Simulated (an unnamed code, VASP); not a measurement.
## Sr2NiWO6 in two plane-wave programs

Wanted: the spread between two codes on one cell, functional and k mesh. The cell is taken from a series of VASP runs on this material, whose earlier steps may have relaxed, scaled or displaced it; both programs get it as it stands.

Method: plane waves, with VASP 6.6.1 beside it; single point at PBEsol, DFT+U, in the unnamed code.

### Step 1. The starting structure

Symmetry: I4/m, No. 87, tetragonal system. Conventional cell: a = 5.557 Å, b = 5.557 Å, c = 7.913 Å, α = 90.00°, β = 90.00°, γ = 90.00°. Nearest to Sr lie 12 O at 2.62 to 2.97 Å. Nearest to Ni lie 6 O at 2.02 to 2.04 Å. W has 6 O at 1.92 to 1.94 Å nearest. Nearest to O lie 1 W at 1.92 Å and 1 Ni at 2.04 Å and 4 Sr at 2.62 to 2.97 Å. Nearest to O lie 1 W at 1.94 Å and 1 Ni at 2.02 Å and 4 Sr at 2.78 Å. Farther neighbours and most contacts between anions are not listed.

### Step 2. VASP: single point, PBEsol, DFT+U

With cell and atoms fixed, the geometry can't cause a difference; cores, projectors, grids and the points listed under the comparison can.

Lines of VASP's logs that name or quote its potential files are left out.

Contents of INCAR:

```
SYSTEM = Sr2NiWO6
PREC = Normal
ENCUT = 480
EDIFF = 1E-06
NELM = 150
ISMEAR = -1
SIGMA = 0.1
LREAL = Auto
ALGO = Normal
GGA = PS
NBANDS = 102
ISPIN = 2
MAGMOM = 0 0 0 0 2 -2 0 0 0 0 0 0 0 0 0 0 0 0 0 0
LDAU = .TRUE.
LDAUTYPE = 2
LDAUL = -1 2 -1 -1
LDAUU = 0 6 0 0
LDAUJ = 0 0 0 0
LDAUPRINT = 1
LASPH = .TRUE.
LMAXMIX = 4
LORBIT = 11
LWAVE = .FALSE.
LCHARG = .TRUE.
KPAR = 4
AMIX = 0.2
BMIX = 1E-04
AMIX_MAG = 0.8
BMIX_MAG = 1E-04
```

Contents of POSCAR:

```
Sr2NiWO6
1.0
   -2.7785500000      2.7785500000      3.9565500000
    2.7785500000     -2.7785500000      3.9565500000
    5.5571000000      5.5571000000     -7.9131000000
Sr Ni W O
4 2 2 12
Direct
    0.7500000000      0.2500000000      0.2500000000
    0.7500000000      0.2500000000      0.7500000000
    0.2500000000      0.7500000000      0.2500000000
    0.2500000000      0.7500000000      0.7500000000
    0.0000000000      0.0000000000      0.0000000000
    0.0000000000      0.0000000000      0.5000000000
    0.5000000000      0.5000000000      0.0000000000
    0.5000000000      0.5000000000      0.5000000000
    0.2270000000      0.2890000000      0.2580000000
    0.2270000000      0.2890000000      0.7580000000
    0.2890000000      0.7730000000      0.0310000000
    0.2890000000      0.7730000000      0.5310000000
    0.7730000000      0.7110000000      0.2420000000
    0.7730000000      0.7110000000      0.7420000000
    0.7110000000      0.2270000000      0.4690000000
    0.7110000000      0.2270000000      0.9690000000
    0.2550000000      0.2550000000      0.0000000000
    0.2550000000      0.2550000000      0.5000000000
    0.7450000000      0.7450000000      0.0000000000
    0.7450000000      0.7450000000      0.5000000000
```

Contents of KPOINTS:

```
Automatic mesh
0
Gamma
6 6 3
0 0 0
```

The projector-augmented-wave data sets are Sr_sv, Ni, W and O (PBE family, release 64).

Started as:

```console
mpirun -np 4 vasp_std
```

Numbers of over 12 decimals in the logs are rounded to 6 here.

The program printed:

```text
[banner, memory and clock lines left out]
running    4 mpi-ranks, on    1 nodes
 distrk:  each k-point on    1 cores,    4 groups
 distr:  one band on    1 cores,    1 groups

 POSCAR found type information on POSCAR SrNiW O
 POSCAR found :  4 types and      20 ions
|                                                                             |
|               ----> ADVICE to this user running VASP <----                  |
|                                                                             |
|     You enforced a specific xc type in the INCAR file but a different       |
|     [... a line on the potential file left out ...]
|     I HOPE YOU KNOW WHAT YOU ARE DOING!                                     |
|                                                                             |

 LDA part: xc-table for (Slater+PW92), standard interpolation
 POSCAR, INCAR and KPOINTS ok, starting setup
 FFT: planning ... GRIDC
 FFT: planning ... GRID_SOFT
 FFT: planning ... GRID
 WAVECAR not read
 entering main loop
       N       E                     dE             d eps       ncg     rms          rms(c)
DAV:   1     0.137831742923E+04    0.13783E+04   -0.64349E+04 13872   0.138E+03
DAV:   2     0.203477827764E+02   -0.13580E+04   -0.12371E+04 14704   0.397E+02
DAV:   3    -0.166891304083E+03   -0.18724E+03   -0.17900E+03 16186   0.152E+02
DAV:   4    -0.176824267780E+03   -0.99330E+01   -0.97999E+01 18480   0.362E+01
DAV:   5    -0.177450259529E+03   -0.62599E+00   -0.62474E+00 24440   0.737E+00    0.883E+01
DAV:   6    -0.155774845965E+03    0.21675E+02   -0.44741E+01 20016   0.353E+01    0.619E+01
DAV:   7    -0.154639551315E+03    0.11353E+01   -0.32075E+01 20552   0.292E+01    0.328E+01
DAV:   8    -0.154230895326E+03    0.40866E+00   -0.10220E+01 20046   0.171E+01    0.260E+01
DAV:   9    -0.154060946383E+03    0.16995E+00   -0.11680E+00 19920   0.688E+00    0.407E+00
DAV:  10    -0.154073535794E+03   -0.12589E-01   -0.33970E-01 20264   0.309E+00    0.181E+00
DAV:  11    -0.154058892580E+03    0.14643E-01   -0.46555E-02 17032   0.968E-01    0.171E+00
DAV:  12    -0.154058978296E+03   -0.85715E-04   -0.45377E-03 19640   0.304E-01    0.146E+00
DAV:  13    -0.154054391573E+03    0.45867E-02   -0.18814E-02 20304   0.790E-01    0.815E-01
DAV:  14    -0.154055604149E+03   -0.12126E-02   -0.60118E-03 19216   0.286E-01    0.303E-01
[...]
DAV:  19    -0.154056024494E+03   -0.13964E-04   -0.58250E-06 17512   0.236E-02    0.131E-02
DAV:  20    -0.154056036188E+03   -0.11693E-04   -0.31158E-06 15056   0.200E-02    0.109E-02
DAV:  21    -0.154056058087E+03   -0.21899E-04   -0.10061E-05 19336   0.394E-02    0.103E-02
DAV:  22    -0.154056069983E+03   -0.11896E-04   -0.10012E-05 18568   0.251E-02    0.937E-03
DAV:  23    -0.154056082334E+03   -0.12351E-04   -0.84760E-06 17632   0.381E-02    0.778E-03
DAV:  24    -0.154056088660E+03   -0.63259E-05   -0.10650E-05 18568   0.320E-02    0.461E-03
DAV:  25    -0.154056090428E+03   -0.17677E-05   -0.52483E-06 15984   0.198E-02    0.199E-03
DAV:  26    -0.154056090815E+03   -0.38783E-06   -0.17434E-06 11992   0.630E-03
   1 F= -.15405609E+03 E0= -.15405609E+03  d E =-.135364E-05  mag=     0.0000
```

OUTCAR, selected parts (step 2):

```text
ion  position               nearest neighbor table
   1  0.750  0.250  0.250-   9 2.62  11 2.62  13 2.62  15 2.62  18 2.78  17 2.78  20 2.78  19 2.78
                            16 2.97  13 2.97  12 2.97   9 2.97   7 3.41   8 3.41   8 3.41   7 3.41
   2  0.750  0.250  0.750-  10 2.62  12 2.62  14 2.62  16 2.62  17 2.78  18 2.78  19 2.78  20 2.78
                            15 2.97  14 2.97  11 2.97  10 2.97   7 3.41   8 3.41   7 3.41   8 3.41
   3  0.250  0.750  0.250-  13 2.62  15 2.62   9 2.62  11 2.62  18 2.78  17 2.78  20 2.78  19 2.78
                            12 2.97   9 2.97  16 2.97  13 2.97   6 3.41   7 3.41   8 3.41   6 3.41
   4  0.250  0.750  0.750-  14 2.62  16 2.62  10 2.62  12 2.62  17 2.78  18 2.78  19 2.78  20 2.78
                            11 2.97  10 2.97  15 2.97  14 2.97   6 3.41   7 3.41   8 3.41   5 3.41
   5  0.000  0.000  0.000-  17 2.02  19 2.02  11 2.04  16 2.04  14 2.04   9 2.04   1 3.41   3 3.41
                             1 3.41   2 3.41   3 3.41   4 3.41   2 3.41   4 3.41
   6  0.000  0.000  0.500-  18 2.02  20 2.02  12 2.04  15 2.04  13 2.04  10 2.04   2 3.41   4 3.41
                             1 3.41   2 3.41   3 3.41   4 3.41   1 3.41   3 3.41
   7  0.500  0.500  0.000-  10 1.92  13 1.92  11 1.92  16 1.92  17 1.94  19 1.94   3 3.41   1 3.41
                             1 3.41   2 3.41   3 3.41   4 3.41   4 3.41   2 3.41
   8  0.500  0.500  0.500-   9 1.92  14 1.92  12 1.92  15 1.92  18 1.94  20 1.94   4 3.41   2 3.41
                             1 3.41   2 3.41   3 3.41   4 3.41   3 3.41   1 3.41
   9  0.227  0.289  0.258-   8 1.92   5 2.04   1 2.62   3 2.62   3 2.97   1 2.97
  10  0.227  0.289  0.758-   7 1.92   6 2.04   2 2.62   4 2.62   4 2.97   2 2.97
  11  0.289  0.773  0.031-   7 1.92   5 2.04   1 2.62   3 2.62   4 2.97   2 2.97
  12  0.289  0.773  0.531-   8 1.92   6 2.04   2 2.62   4 2.62   3 2.97   1 2.97
  13  0.773  0.711  0.242-   7 1.92   6 2.04   3 2.62   1 2.62   1 2.97   3 2.97
  14  0.773  0.711  0.742-   8 1.92   5 2.04   4 2.62   2 2.62   2 2.97   4 2.97
  15  0.711  0.227  0.469-   8 1.92   6 2.04   3 2.62   1 2.62   2 2.97   4 2.97
  16  0.711  0.227  0.969-   7 1.92   5 2.04   4 2.62   2 2.62   1 2.97   3 2.97
  17  0.255  0.255  0.000-   7 1.94   5 2.02   1 2.78   3 2.78   4 2.78   2 2.78
  18  0.255  0.255  0.500-   8 1.94   6 2.02   2 2.78   4 2.78   3 2.78   1 2.78
  19  0.745  0.745  0.000-   7 1.94   5 2.02   2 2.78   4 2.78   3 2.78   1 2.78
  20  0.745  0.745  0.500-   8 1.94   6 2.02   1 2.78   3 2.78   4 2.78   2 2.78

  LATTYP: Found a base centered orthorhombic cell.
 ALAT       =     7.8589261875
 B/A-ratio  =     1.0068932843
 C/A-ratio  =     1.0000000000

 Subroutine GETGRP returns: Found  4 space group operations
 (whereof  4 operations were pure point group operations)

The static configuration has the point symmetry C_2h.

 Found     34 irreducible k-points:

   k-points           NKPTS =     34   k-points in BZ     NKDIM =     34   number of bands    NBANDS=    102

   dimension x,y,z NGX =    30 NGY =   30 NGZ =   60
   dimension x,y,z NGXF=    60 NGYF=   60 NGZF=  120

   ENCUT  =  480.0 eV  35.28 Ry    5.94 a.u.   9.96  9.96 19.92*2*pi/ulx,y,z

   NELECT =     144.0000    total number of electrons

 k-points in reciprocal lattice and weights: Automatic mesh
   0.00000000  0.00000000  0.00000000       0.009
   0.16666667  0.00000000  0.00000000       0.037
  -0.16666667  0.00000000  0.33333333       0.037
   0.33333333  0.00000000 -0.00000000       0.037
  -0.33333333  0.00000000 -0.33333333       0.037
   0.50000000  0.00000000  0.00000000       0.019
   0.16666667  0.16666667 -0.00000000       0.037
   0.33333333  0.16666667 -0.00000000       0.037
   0.50000000  0.16666667  0.00000000       0.037
[...]
-0.33333333  0.50000000  0.33333333       0.037
[...]
k-point     2 :       0.1667    0.0000    0.0000
  band No.  band energies     occupation
    ...
     68       2.7380      1.00000
     69       2.8133      1.00000
     70       2.8986      1.00000
     71       2.9239      1.00000
     72       2.9680      1.00000
     73       6.1752      0.00000
     74       6.2922      0.00000
     75       6.3277      0.00000
     76       6.3892      0.00000
     77       6.8530      0.00000
    ...

 k-point     3 :      -0.1667    0.0000    0.3333
  band No.  band energies     occupation
    ...
     68       2.7420      1.00000
     69       2.8140      1.00000
     70       2.8992      1.00000
     71       2.9258      1.00000
     72       2.9685      1.00000
     73       6.1800      0.00000
     74       6.2956      0.00000
     75       6.3247      0.00000
     76       6.3880      0.00000
     77       6.8357      0.00000
    ...

 k-point     4 :       0.3333    0.0000   -0.0000
  band No.  band energies     occupation
    ...
     68       2.6447      1.00000
     69       2.6917      1.00000
     70       2.7523      1.00000
     71       3.0172      1.00000
     72       3.0563      1.00000
     73       6.3096      0.00000
     74       6.3223      0.00000
     75       6.4055      0.00000
     76       6.5375      0.00000
     77       6.6092      0.00000
    ...

 k-point     5 :      -0.3333    0.0000   -0.3333
  band No.  band energies     occupation
    ...
     68       2.6428      1.00000
     69       2.7146      1.00000
     70       2.7516      1.00000
     71       3.0096      1.00000
     72       3.0662      1.00000
     73       6.3172      0.00000
     74       6.3542      0.00000
     75       6.4046      0.00000
     76       6.5278      0.00000
     77       6.5392      0.00000
    ...

 k-point     6 :       0.5000    0.0000    0.0000
  band No.  band energies     occupation
    ...
     68       2.4830      1.00000
     69       2.6133      1.00000
     70       2.6189      1.00000
     71       3.2050      1.00000
     72       3.2644      1.00000
     73       6.3242      0.00000
     74       6.3248      0.00000
     75       6.4284      0.00000
     76       6.4312      0.00000
     77       6.5895      0.00000
    ...

 spin component 2
 k-point     1 :       0.0000    0.0000    0.0000
  band No.  band energies     occupation
    ...
     68       2.6243      1.00000
     69       2.8084      1.00000
     70       3.0024      1.00000
     71       3.0571      1.00000
     72       3.0648      1.00000
     73       6.0881      0.00000
     74       6.2584      0.00000
     75       6.2632      0.00000
     76       6.2949      0.00000
     77       6.8415      0.00000
    ...

  Total       -2.9416403     -2.9372018     -4.4916739     -0.0107159      0.0000000      0.0000000
  in kB      -19.2866619    -19.2575615    -29.4493504     -0.0702583      0.0000000      0.0000000
  external PRESSURE =     -22.6645246 kB  Pullay stress =       0.0000000 kB

  energy-cutoff  :      480.00
  volume of cell :      244.37
      direct lattice vectors                 reciprocal lattice vectors
    -2.778550000  2.778550000  3.956550000     0.000000000  0.179949974  0.126372724
     2.778550000 -2.778550000  3.956550000     0.179949974  0.000000000  0.126372724
     5.557100000  5.557100000 -7.913100000     0.089974987  0.089974987  0.000000000

 POSITION                                       TOTAL-FORCE (eV/Angst)
 -----------------------------------------------------------------------------------
     -0.00000      2.77855      1.97828        -0.000000      0.000000      0.000221
      2.77855      5.55710     -1.97828        -0.000000      0.000000      0.000221
      2.77855     -0.00000      1.97828        -0.000000      0.000000     -0.000221
      5.55710      2.77855     -1.97828        -0.000000      0.000000     -0.000221
      0.00000      0.00000      0.00000        -0.000000      0.000000      0.000000
      2.77855      2.77855     -3.95655        -0.000000      0.000000      0.000000
      0.00000      0.00000      3.95655        -0.000000      0.000000      0.000000
      2.77855      2.77855      0.00000        -0.000000      0.000000      0.000000
      1.60600      1.26146     -0.00000        -0.126864     -0.201762      0.000000
      4.38455      4.04001     -3.95655        -0.126864     -0.201762      0.000000
      1.51709     -1.17255      3.95655         0.200433     -0.125297     -0.000000
      4.29564      1.60600      0.00000         0.200433     -0.125297     -0.000000
      1.17255      1.51709      3.95655         0.126864      0.201762     -0.000000
      3.95110      4.29564      0.00000         0.126864      0.201762     -0.000000
      1.26146      3.95110     -0.00000        -0.200433      0.125297      0.000000
      4.04001      6.72965     -3.95655        -0.200433      0.125297      0.000000
      0.00000      0.00000      2.01784        -0.000000      0.000000      0.236996
      2.77855      2.77855     -1.93871        -0.000000      0.000000      0.236996
      0.00000      0.00000      5.89526        -0.000000     -0.000000     -0.236996
      2.77855      2.77855      1.93871        -0.000000     -0.000000     -0.236996
 -----------------------------------------------------------------------------------
    total drift:                                0.000000      0.000000     -0.000000

  FREE ENERGIE OF THE ION-ELECTRON SYSTEM (eV)
  ---------------------------------------------------
  free  energy   TOTEN  =      -154.0560908154 eV

  energy  without entropy=     -154.0560894618  energy(sigma->0) =     -154.05609014

 total charge
# of ion       s       p       d       tot
------------------------------------------
    1        1.996   5.757   0.204   7.957
    2        1.996   5.757   0.204   7.957
    3        1.996   5.757   0.204   7.957
    4        1.996   5.757   0.204   7.957
    5        0.348   0.473   8.241   9.061
    6        0.348   0.473   8.241   9.061
    7        0.722   1.156   4.152   6.030
    8        0.722   1.156   4.152   6.030
    9        1.561   3.471   0.000   5.032
   10        1.561   3.471   0.000   5.032
   11        1.561   3.471   0.000   5.032
   12        1.561   3.471   0.000   5.032
   13        1.561   3.471   0.000   5.032
   14        1.561   3.471   0.000   5.032
   15        1.561   3.471   0.000   5.032
   16        1.561   3.471   0.000   5.032
   17        1.559   3.465   0.000   5.024
   18        1.559   3.465   0.000   5.024
   19        1.559   3.465   0.000   5.024
   20        1.559   3.465   0.000   5.024
--------------------------------------------------
tot         28.849  67.917  25.599 122.365

 magnetization (x)
# of ion       s       p       d       tot
------------------------------------------
    1        0.000   0.000   0.000   0.000
    2        0.000   0.000   0.000   0.000
    3        0.000   0.000   0.000   0.000
    4        0.000   0.000   0.000   0.000
    5        0.006   0.006   1.789   1.800
    6       -0.006  -0.006  -1.789  -1.800
    7        0.003   0.006   0.009   0.018
    8       -0.003  -0.006  -0.009  -0.018
    9        0.004   0.027   0.000   0.031
   10       -0.004  -0.027   0.000  -0.031
   11        0.004   0.025   0.000   0.029
   12       -0.004  -0.025   0.000  -0.029
   13       -0.004  -0.027   0.000  -0.031
   14        0.004   0.027   0.000   0.031
   15       -0.004  -0.025   0.000  -0.029
   16        0.004   0.025   0.000   0.029
   17        0.005   0.027   0.000   0.031
   18       -0.005  -0.027   0.000  -0.031
   19        0.005   0.027   0.000   0.031
   20       -0.005  -0.027   0.000  -0.031
--------------------------------------------------
tot          0.000   0.000   0.000   0.000
```

The magnetic state follows from one typed start and may not be the lowest. The gap is read on the k-mesh alone, so it is an upper bound where the band edges lie off the mesh. The data set W keeps the semicore shell frozen, which is cheaper and a little less accurate.

(Continued in part 2 of 2.)

[Lines on the potential files, build, host, timing and source positions are cut from VASP's logs without a mark.]

[Logs are printed without paths, hosts, clocks, repeated set-up lines and the standing remarks that a program may print on its own settings, such as how far it seeks lower states.]

[Hosts, paths, dates, database ids (printed as entryN), source tags and the programs' standing remarks are cut or masked in the printed files.]
